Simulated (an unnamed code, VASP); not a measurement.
# Cross-check of CoSi2 between VASP and the unnamed code, part 2 of 2

One calculation is typed for both programs; each brings its own data sets. How far apart do they land? The cell is taken from a series of runs on this material, whose earlier steps may have relaxed, scaled, displaced or heated it; both programs get it as it stands.

VASP 6.6.1 and the unnamed code.

So far: Starting point; the unnamed code: zone-centre phonons, PBEsol.

### Step 3. VASP: zone-centre phonons, PBEsol

Level of this step: PBEsol, no spin polarisation; plane waves and PAW (Si, Co) (VASP).

The same cell, functional, mesh and smearing now go to VASP, with its own data sets.

Lines of VASP's logs that name or quote its potential files are left out.

The input, INCAR:

```
SYSTEM = CoSi2
PREC = Accurate
ENCUT = 600
EDIFF = 1E-08
NELM = 120
ISMEAR = 1
SIGMA = 0.2
LREAL = .FALSE.
ALGO = Normal
GGA = PS
NBANDS = 14
LASPH = .TRUE.
LORBIT = 11
LWAVE = .FALSE.
LCHARG = .FALSE.
ISIF = 2
IBRION = 8
GGA_COMPAT = .FALSE.
KPAR = 2
```

The input, POSCAR:

```
CoSi2
1.0
    0.0000000000      2.6031495234      2.7265930465
    2.6031495234      0.0000000000      2.7265930465
    2.6031495234      2.6031495234      0.0000000000
Si Co
2 1
Direct
    0.2500000000      0.2500000000      0.2500000000
    0.7500000000      0.7500000000      0.7500000000
    0.0000000000      0.0000000000      0.0000000000
```

The input, KPOINTS:

```
Automatic mesh
0
Gamma
16 16 16
0 0 0
```

PAW data sets: Si and Co (PBE family, release 64).

On the command line:

```bash
mpirun -np 2 vasp_std
```

Numbers of over 12 decimals in the logs are rounded to 6 here.

Log:

```text
[banner, memory and clock lines left out]
running    2 mpi-ranks, on    1 nodes
 distrk:  each k-point on    1 cores,    2 groups
 distr:  one band on    1 cores,    1 groups

 POSCAR found type information on POSCAR SiCo
 POSCAR found :  2 types and       3 ions
|                                                                             |
|               ----> ADVICE to this user running VASP <----                  |
|                                                                             |
|     You enforced a specific xc type in the INCAR file but a different       |
|     [... a line on the potential file left out ...]
|     I HOPE YOU KNOW WHAT YOU ARE DOING!                                     |
|                                                                             |

 LDA part: xc-table for (Slater+PW92), standard interpolation
 POSCAR, INCAR and KPOINTS ok, starting setup
 FFT: planning ... GRIDC
 FFT: planning ... GRID_SOFT
 FFT: planning ... GRID
 WAVECAR not read
 entering main loop
       N       E                     dE             d eps       ncg     rms          rms(c)
DAV:   1     0.704442877495E+02    0.70444E+02   -0.76996E+03  9788   0.132E+03
DAV:   2    -0.184063176264E+02   -0.88851E+02   -0.80884E+02 10138   0.242E+02
DAV:   3    -0.225150117460E+02   -0.41087E+01   -0.39794E+01 12928   0.586E+01
DAV:   4    -0.225963604270E+02   -0.81349E-01   -0.81249E-01 11428   0.766E+00
DAV:   5    -0.225988491443E+02   -0.24887E-02   -0.24885E-02 13210   0.144E+00    0.156E+01
DAV:   6    -0.260774032320E+02   -0.34786E+01   -0.32103E+01 11222   0.123E+02    0.175E+01
DAV:   7    -0.209963305268E+02    0.50811E+01   -0.13963E+01 12458   0.961E+01    0.365E+00
DAV:   8    -0.209989652980E+02   -0.26348E-02   -0.96475E-01 11986   0.706E+00    0.193E+00
DAV:   9    -0.209604854365E+02    0.38480E-01   -0.97425E-02 12334   0.631E+00    0.461E-01
DAV:  10    -0.209600501872E+02    0.43525E-03   -0.69238E-03 14684   0.120E+00    0.106E-01
DAV:  11    -0.209599058486E+02    0.14434E-03   -0.58510E-04 14226   0.464E-01    0.407E-02
DAV:  12    -0.209599151060E+02   -0.92574E-05   -0.33272E-05 11632   0.477E-02    0.205E-02
DAV:  13    -0.209599137731E+02    0.13329E-05   -0.29507E-06 14638   0.239E-02    0.576E-03
DAV:  14    -0.209599137793E+02   -0.61084E-08   -0.79487E-07 15298   0.125E-02    0.268E-03
DAV:  15    -0.209599138558E+02   -0.76516E-07   -0.11854E-07 15282   0.624E-03    0.773E-04
DAV:  16    -0.209599138763E+02   -0.20478E-07   -0.10925E-08  7478   0.142E-03    0.248E-04
DAV:  17    -0.209599138718E+02    0.45002E-08   -0.42142E-09  6464   0.695E-04
   1 F= -.20959914E+02 E0= -.20960046E+02  d E =0.396538E-03
 Linear response reoptimize wavefunctions to high precision
DAV:   1    -0.209599138736E+02   -0.18704E-08   -0.83961E-10  7544   0.428E-04
DAV:   2    -0.209599138736E+02   -0.14097E-10   -0.20400E-10  6116   0.130E-04
 Linear response DOF=           4
 Linear response progress:
  Degree of freedom:   1/  4
       N       E                     dE             d eps       ncg     rms          rms(c)
RMM:   1    -0.206683386534E-01   -0.20668E-01    0.31493E-02 77458   0.132E+00
RMM:   2    -0.180456096851E-01    0.26227E-02   -0.97493E-04 43305   0.585E-01    0.107E-01
RMM:   3    -0.182568896559E-01   -0.21128E-03   -0.53710E-04 51118   0.179E-01    0.561E-02
RMM:   4    -0.184774851618E-01   -0.22060E-03   -0.97219E-05 47840   0.757E-02    0.912E-03
RMM:   5    -0.184654460675E-01    0.12039E-04   -0.85866E-06 53230   0.226E-02    0.553E-03
RMM:   6    -0.184447735018E-01    0.20673E-04   -0.13952E-06 53122   0.867E-03    0.138E-03
RMM:   7    -0.184533818294E-01   -0.86083E-05   -0.28112E-07 48253   0.418E-03    0.816E-04
RMM:   8    -0.184574236378E-01   -0.40418E-05   -0.40360E-08 51684   0.221E-03    0.464E-04
RMM:   9    -0.184555020628E-01    0.19216E-05   -0.77651E-09 53371   0.778E-04    0.906E-05
RMM:  10    -0.184555831313E-01   -0.81069E-07   -0.12591E-09 56403   0.223E-04    0.232E-05
RMM:  11    -0.184556146421E-01   -0.31511E-07   -0.45760E-10 56210   0.707E-05    0.974E-06
RMM:  12    -0.184556084002E-01    0.62419E-08    0.62577E-11 59044   0.278E-05    0.394E-06
 first order change of Fermi-energy  -0.90692E-05
 force on displaced ion       1 direction 1 : -10.400  -0.000   0.000
 Linear response progress:
  Degree of freedom:   2/  4
       N       E                     dE             d eps       ncg     rms          rms(c)
RMM:   1    -0.207845762253E-01   -0.20785E-01    0.22892E-02 42191   0.132E+00
RMM:   2    -0.179147096462E-01    0.28699E-02   -0.10798E-03 24760   0.593E-01    0.987E-02
RMM:   3    -0.181150555169E-01   -0.20035E-03   -0.53340E-04 28812   0.179E-01    0.532E-02
RMM:   4    -0.183206927923E-01   -0.20564E-03   -0.90882E-05 26876   0.751E-02    0.857E-03
RMM:   5    -0.183086092394E-01    0.12084E-04   -0.78537E-06 29737   0.225E-02    0.570E-03
RMM:   6    -0.182878609900E-01    0.20748E-04   -0.18656E-06 25562   0.143E-02    0.488E-03
RMM:   7    -0.182869100786E-01    0.95091E-06   -0.36500E-07 24280   0.991E-03    0.832E-04
RMM:   8    -0.182956168491E-01   -0.87068E-05   -0.12771E-07 29010   0.297E-03    0.450E-04
RMM:   9    -0.182951740312E-01    0.44282E-06   -0.27850E-08 31042   0.996E-04    0.156E-04
RMM:  10    -0.182948411992E-01    0.33283E-06    0.47845E-09 28432   0.459E-04    0.483E-05
RMM:  11    -0.182948939442E-01   -0.52745E-07   -0.12813E-10 32189   0.159E-04    0.170E-05
RMM:  12    -0.182948747283E-01    0.19216E-07    0.69259E-11 31645   0.416E-05    0.474E-06
RMM:  13    -0.182948683478E-01    0.63805E-08   -0.32946E-09 32467   0.182E-05    0.234E-06
 first order change of Fermi-energy  -0.11818E-03
 force on displaced ion       1 direction 3 :  -0.000  -0.000  -8.638
 Linear response progress:
  Degree of freedom:   3/  4
       N       E                     dE             d eps       ncg     rms          rms(c)
RMM:   1    -0.175872280138E+00   -0.17587E+00   -0.13106E-01 28239   0.268E+00
RMM:   2    -0.172531121595E+00    0.33412E-02   -0.29719E-03 24731   0.730E-01    0.195E-01
RMM:   3    -0.172463857142E+00    0.67264E-04   -0.54935E-04 27159   0.178E-01    0.114E-01
RMM:   4    -0.173098267157E+00   -0.63441E-03   -0.36806E-04 28863   0.136E-01    0.884E-03
RMM:   5    -0.173065186939E+00    0.33080E-04   -0.15367E-05 29152   0.343E-02    0.497E-03
RMM:   6    -0.173049920507E+00    0.15266E-04   -0.11550E-06 28780   0.101E-02    0.342E-03
RMM:   7    -0.173037039636E+00    0.12881E-04   -0.28754E-07 24979   0.671E-03    0.103E-03
RMM:   8    -0.173025730359E+00    0.11309E-04   -0.75138E-08 30077   0.198E-03    0.392E-04
RMM:   9    -0.173022301736E+00    0.34286E-05   -0.88030E-09 25238   0.107E-03    0.223E-04
RMM:  10    -0.173021856156E+00    0.44558E-06   -0.30140E-09 26111   0.551E-04    0.351E-05
RMM:  11    -0.173021656914E+00    0.19924E-06   -0.15328E-09 30642   0.182E-04    0.148E-05
RMM:  12    -0.173021683681E+00   -0.26767E-07   -0.12450E-09 31514   0.568E-05    0.673E-06
RMM:  13    -0.173021636304E+00    0.47377E-07   -0.11650E-09 30917   0.313E-05    0.126E-06
RMM:  14    -0.173021641387E+00   -0.50836E-08   -0.13188E-09 31960   0.183E-05    0.602E-07
 first order change of Fermi-energy   0.96710E-04
 force on displaced ion       3 direction 1 : -13.305   0.000   0.000
 Linear response progress:
  Degree of freedom:   4/  4
       N       E                     dE             d eps       ncg     rms          rms(c)
RMM:   1    -0.176320547635E+00   -0.17632E+00   -0.13478E-01 15916   0.269E+00
RMM:   2    -0.172398652837E+00    0.39219E-02   -0.31224E-03 13817   0.756E-01    0.196E-01
RMM:   3    -0.172315039297E+00    0.83614E-04   -0.63020E-04 15225   0.189E-01    0.114E-01
RMM:   4    -0.172898713922E+00   -0.58367E-03   -0.36000E-04 16198   0.133E-01    0.107E-02
RMM:   5    -0.172883023623E+00    0.15690E-04   -0.18144E-05 16283   0.357E-02    0.489E-03
RMM:   6    -0.172870434286E+00    0.12589E-04   -0.12482E-06 16647   0.874E-03    0.162E-03
RMM:   7    -0.172852153424E+00    0.18281E-04   -0.11614E-07 16517   0.260E-03    0.579E-04
RMM:   8    -0.172850574456E+00    0.15790E-05   -0.76850E-09 14823   0.118E-03    0.418E-04
RMM:   9    -0.172848144697E+00    0.24298E-05   -0.38951E-09 14219   0.685E-04    0.695E-05
RMM:  10    -0.172847247123E+00    0.89757E-06   -0.16316E-09 17370   0.219E-04    0.319E-05
RMM:  11    -0.172847094002E+00    0.15312E-06   -0.13871E-09 16094   0.132E-04    0.110E-05
RMM:  12    -0.172847218639E+00   -0.12464E-06   -0.12796E-09 17261   0.581E-05    0.321E-06
RMM:  13    -0.172847186293E+00    0.32347E-07   -0.89611E-10 18796   0.264E-05    0.793E-07
RMM:  14    -0.172847192537E+00   -0.62444E-08   -0.14247E-09 16509   0.172E-05    0.341E-07
 first order change of Fermi-energy  -0.37661E-04
 force on displaced ion       3 direction 3 :   0.000   0.000 -13.276
 Linear response finished
```

From OUTCAR (step 3):

```text
ion  position               nearest neighbor table
   1  0.250  0.250  0.250-   3 2.29   3 2.29   3 2.29   3 2.29   2 2.60   2 2.60   2 2.60   2 2.60
                             2 2.73   2 2.73
   2  0.750  0.750  0.750-   3 2.29   3 2.29   3 2.29   3 2.29   1 2.60   1 2.60   1 2.60   1 2.60
                             1 2.73   1 2.73
   3  0.000  0.000  0.000-   2 2.29   2 2.29   2 2.29   1 2.29   2 2.29   1 2.29   1 2.29   1 2.29

  LATTYP: Found a body centered tetragonal cell.
 ALAT       =     3.6814093609
 C/A-ratio  =     1.4812767499

 Subroutine GETGRP returns: Found 16 space group operations
 (whereof 16 operations were pure point group operations)

The static configuration has the point symmetry D_4h.

 Found    349 irreducible k-points:

   k-points           NKPTS =    349   k-points in BZ     NKDIM =    349   number of bands    NBANDS=     14

   dimension x,y,z NGX =    30 NGY =   30 NGZ =   30
   dimension x,y,z NGXF=    60 NGYF=   60 NGZF=   60

   ENCUT  =  600.0 eV  44.10 Ry    6.64 a.u.   7.53  7.53  7.35*2*pi/ulx,y,z

   NELECT =      17.0000    total number of electrons

 k-points in reciprocal lattice and weights: Automatic mesh
   0.00000000  0.00000000  0.00000000       0.000
   0.06250000  0.00000000  0.00000000       0.002
   0.12500000  0.00000000  0.00000000       0.002
   0.18750000  0.00000000  0.00000000       0.002
   0.25000000  0.00000000  0.00000000       0.002
   0.31250000  0.00000000  0.00000000       0.002
   0.37500000  0.00000000  0.00000000       0.002
   0.43750000  0.00000000  0.00000000       0.002
   0.50000000  0.00000000  0.00000000       0.001
[...]
-0.31250000  0.18750000  0.50000000       0.001
  -0.25000000  0.25000000  0.50000000       0.000

 average (electrostatic) potential at core
       1 -78.6204       2 -78.6204       3 -77.6102

  Total        1.0509938      1.0509938      0.0069786      0.0000000     -0.0000000     -0.0000000
  in kB       45.5682322     45.5682322      0.3025713      0.0000000     -0.0000000     -0.0000000
  external PRESSURE =      30.4796786 kB  Pullay stress =       0.0000000 kB

  energy-cutoff  :      600.00
  volume of cell :       36.95
      direct lattice vectors                 reciprocal lattice vectors
     0.000000000  2.603149523  2.726593047    -0.192075021  0.192075021  0.183379034
     2.603149523  0.000000000  2.726593047     0.192075021 -0.192075021  0.183379034
     2.603149523  2.603149523  0.000000000     0.192075021  0.192075021 -0.183379034

 POSITION                                       TOTAL-FORCE (eV/Angst)
 -----------------------------------------------------------------------------------
      1.30157      1.30157      1.36330        -0.000000     -0.000000     -0.000000
      3.90472      3.90472      4.08989         0.000000      0.000000      0.000000
      0.00000      0.00000      0.00000         0.000000      0.000000      0.000000
 -----------------------------------------------------------------------------------
    total drift:                                0.000000     -0.000000     -0.000000

 Eigenvectors and eigenvalues of the dynamical matrix
 ----------------------------------------------------

   1 f  =   11.094374 THz    69.708010 2PiTHz  370.068494 cm-1    45.882625 meV
             X         Y         Z           dx          dy          dz
      1.301575  1.301575  1.363297     0.707107   -0.000000   -0.000000
      3.904724  3.904724  4.089890    -0.707107    0.000000    0.000000
      0.000000  0.000000  0.000000     0.000000    0.000000    0.000000

   2 f  =   11.094374 THz    69.708010 2PiTHz  370.068494 cm-1    45.882625 meV
             X         Y         Z           dx          dy          dz
      1.301575  1.301575  1.363297    -0.000000    0.707107    0.000000
      3.904724  3.904724  4.089890    -0.000000   -0.707107   -0.000000
      0.000000  0.000000  0.000000     0.000000    0.000000    0.000000

   3 f  =   10.634486 THz    66.818446 2PiTHz  354.728269 cm-1    43.980680 meV
             X         Y         Z           dx          dy          dz
      1.301575  1.301575  1.363297     0.406530    0.301319    0.000000
      3.904724  3.904724  4.089890     0.406530    0.301319    0.000000
      0.000000  0.000000  0.000000    -0.561149   -0.415923   -0.000000

   4 f  =   10.634486 THz    66.818446 2PiTHz  354.728269 cm-1    43.980680 meV
             X         Y         Z           dx          dy          dz
      1.301575  1.301575  1.363297     0.301319   -0.406530   -0.000000
      3.904724  3.904724  4.089890     0.301319   -0.406530   -0.000000
      0.000000  0.000000  0.000000    -0.415923    0.561149    0.000000

   5 f  =   10.621396 THz    66.736200 2PiTHz  354.291637 cm-1    43.926545 meV
             X         Y         Z           dx          dy          dz
      1.301575  1.301575  1.363297     0.000000    0.000000   -0.505951
      3.904724  3.904724  4.089890     0.000000    0.000000   -0.505951
      0.000000  0.000000  0.000000     0.000000   -0.000000    0.698590

   6 f  =    9.622260 THz    60.458440 2PiTHz  320.964031 cm-1    39.794450 meV
             X         Y         Z           dx          dy          dz
      1.301575  1.301575  1.363297    -0.000000    0.000000    0.707107
      3.904724  3.904724  4.089890    -0.000000    0.000000   -0.707107
      0.000000  0.000000  0.000000     0.000000   -0.000000    0.000000

   7 f/i=    0.000315 THz     0.001979 2PiTHz    0.010506 cm-1     0.001303 meV
             X         Y         Z           dx          dy          dz
      1.301575  1.301575  1.363297     0.000000   -0.000000    0.493977
      3.904724  3.904724  4.089890     0.000000   -0.000000    0.493977
      0.000000  0.000000  0.000000     0.000000   -0.000000    0.715523

   8 f/i=    0.001251 THz     0.007858 2PiTHz    0.041716 cm-1     0.005172 meV
             X         Y         Z           dx          dy          dz
      1.301575  1.301575  1.363297    -0.448972    0.205826    0.000000
      3.904724  3.904724  4.089890    -0.448972    0.205826    0.000000
      0.000000  0.000000  0.000000    -0.650524    0.298225    0.000000

   9 f/i=    0.001251 THz     0.007858 2PiTHz    0.041716 cm-1     0.005172 meV
             X         Y         Z           dx          dy          dz
      1.301575  1.301575  1.363297    -0.205826   -0.448972   -0.000000
      3.904724  3.904724  4.089890    -0.205826   -0.448972   -0.000000
      0.000000  0.000000  0.000000    -0.298225   -0.650524   -0.000000

 ELASTIC MODULI CONTR FROM IONIC RELAXATION (kBar)
 Direction    XX          YY          ZZ          XY          YZ          ZX
 --------------------------------------------------------------------------------
 XX          -0.0000      0.0000      0.0000     -0.0000      0.0000     -0.0000
 YY           0.0000     -0.0000      0.0000      0.0000     -0.0000      0.0000
 ZZ           0.0000      0.0000     -0.0000     -0.0000     -0.0000     -0.0000
 XY          -0.0000      0.0000     -0.0000   -871.5442      0.0000     -0.0000
 YZ           0.0000     -0.0000     -0.0000      0.0000   -551.4872     -0.0000
 ZX          -0.0000      0.0000     -0.0000     -0.0000     -0.0000   -533.2971
 --------------------------------------------------------------------------------
```

### Step 4. Comparison

Known differences besides the potentials themselves: the data sets hold 25 valence electrons in the unnamed code (on its PAW soft_1 files) and 17 in VASP; the cutoff is 420 eV in the unnamed code and 600 eV in VASP; the unnamed code makes its cores anew for this functional, VASP keeps those of its PBE data sets. Total energies have different zeros and are not compared.

Compared:

```tsv
quantity	unnamed code	VASP	difference
optical mode 1 (cm⁻¹)	320.4	321.0	-0.19 %
optical mode 2 (cm⁻¹)	351.7	354.3	-0.73 %
optical mode 3 to 4 (cm⁻¹)	352.7	354.7	-0.56 %
optical mode 5 to 6 (cm⁻¹)	369.1	370.1	-0.25 %
```

Modes are paired by rising frequency, not by their patterns, so a pair may set unlike modes beside each other; they are those without the splitting of longitudinal modes.

### Step 5. Summary of results

| Quantity | Value |
| --- | --- |
| r.m.s. difference of the optical zone-centre modes, each program's sorted by frequency (zone-centre phonons, PBEsol) | 1.7 cm⁻¹ |
| difference in optical mode 2 (zone-centre phonons, PBEsol) | -0.7 % |

What this shows: The r.m.s. difference of the optical zone-centre modes, each program's sorted by frequency is 1.7 cm⁻¹ (zone-centre phonons, PBEsol). The data sets hold unlike numbers of valence electrons (25 in the unnamed code and 17 in VASP), so part of the differences may come from the potentials. Among the rows given in per cent, the largest difference of the zone-centre phonons, PBEsol pair is in optical mode 2, -0.7 %. Such differences can come from data sets, numerical settings and the points named under the comparisons, not from the functional's error against experiment.

[Lines on the potential files, build, host, timing and source positions are cut from VASP's logs without a mark.]

[Logs are printed without paths, hosts, clocks, repeated set-up lines and the standing remarks that a program may print on its own settings, such as how far it seeks lower states.]

[Hosts, paths, dates, database ids (printed as entryN), source tags and the programs' standing remarks are cut or masked in the printed files.]

[VASP runs that did not converge can be left out without a line of their own.]
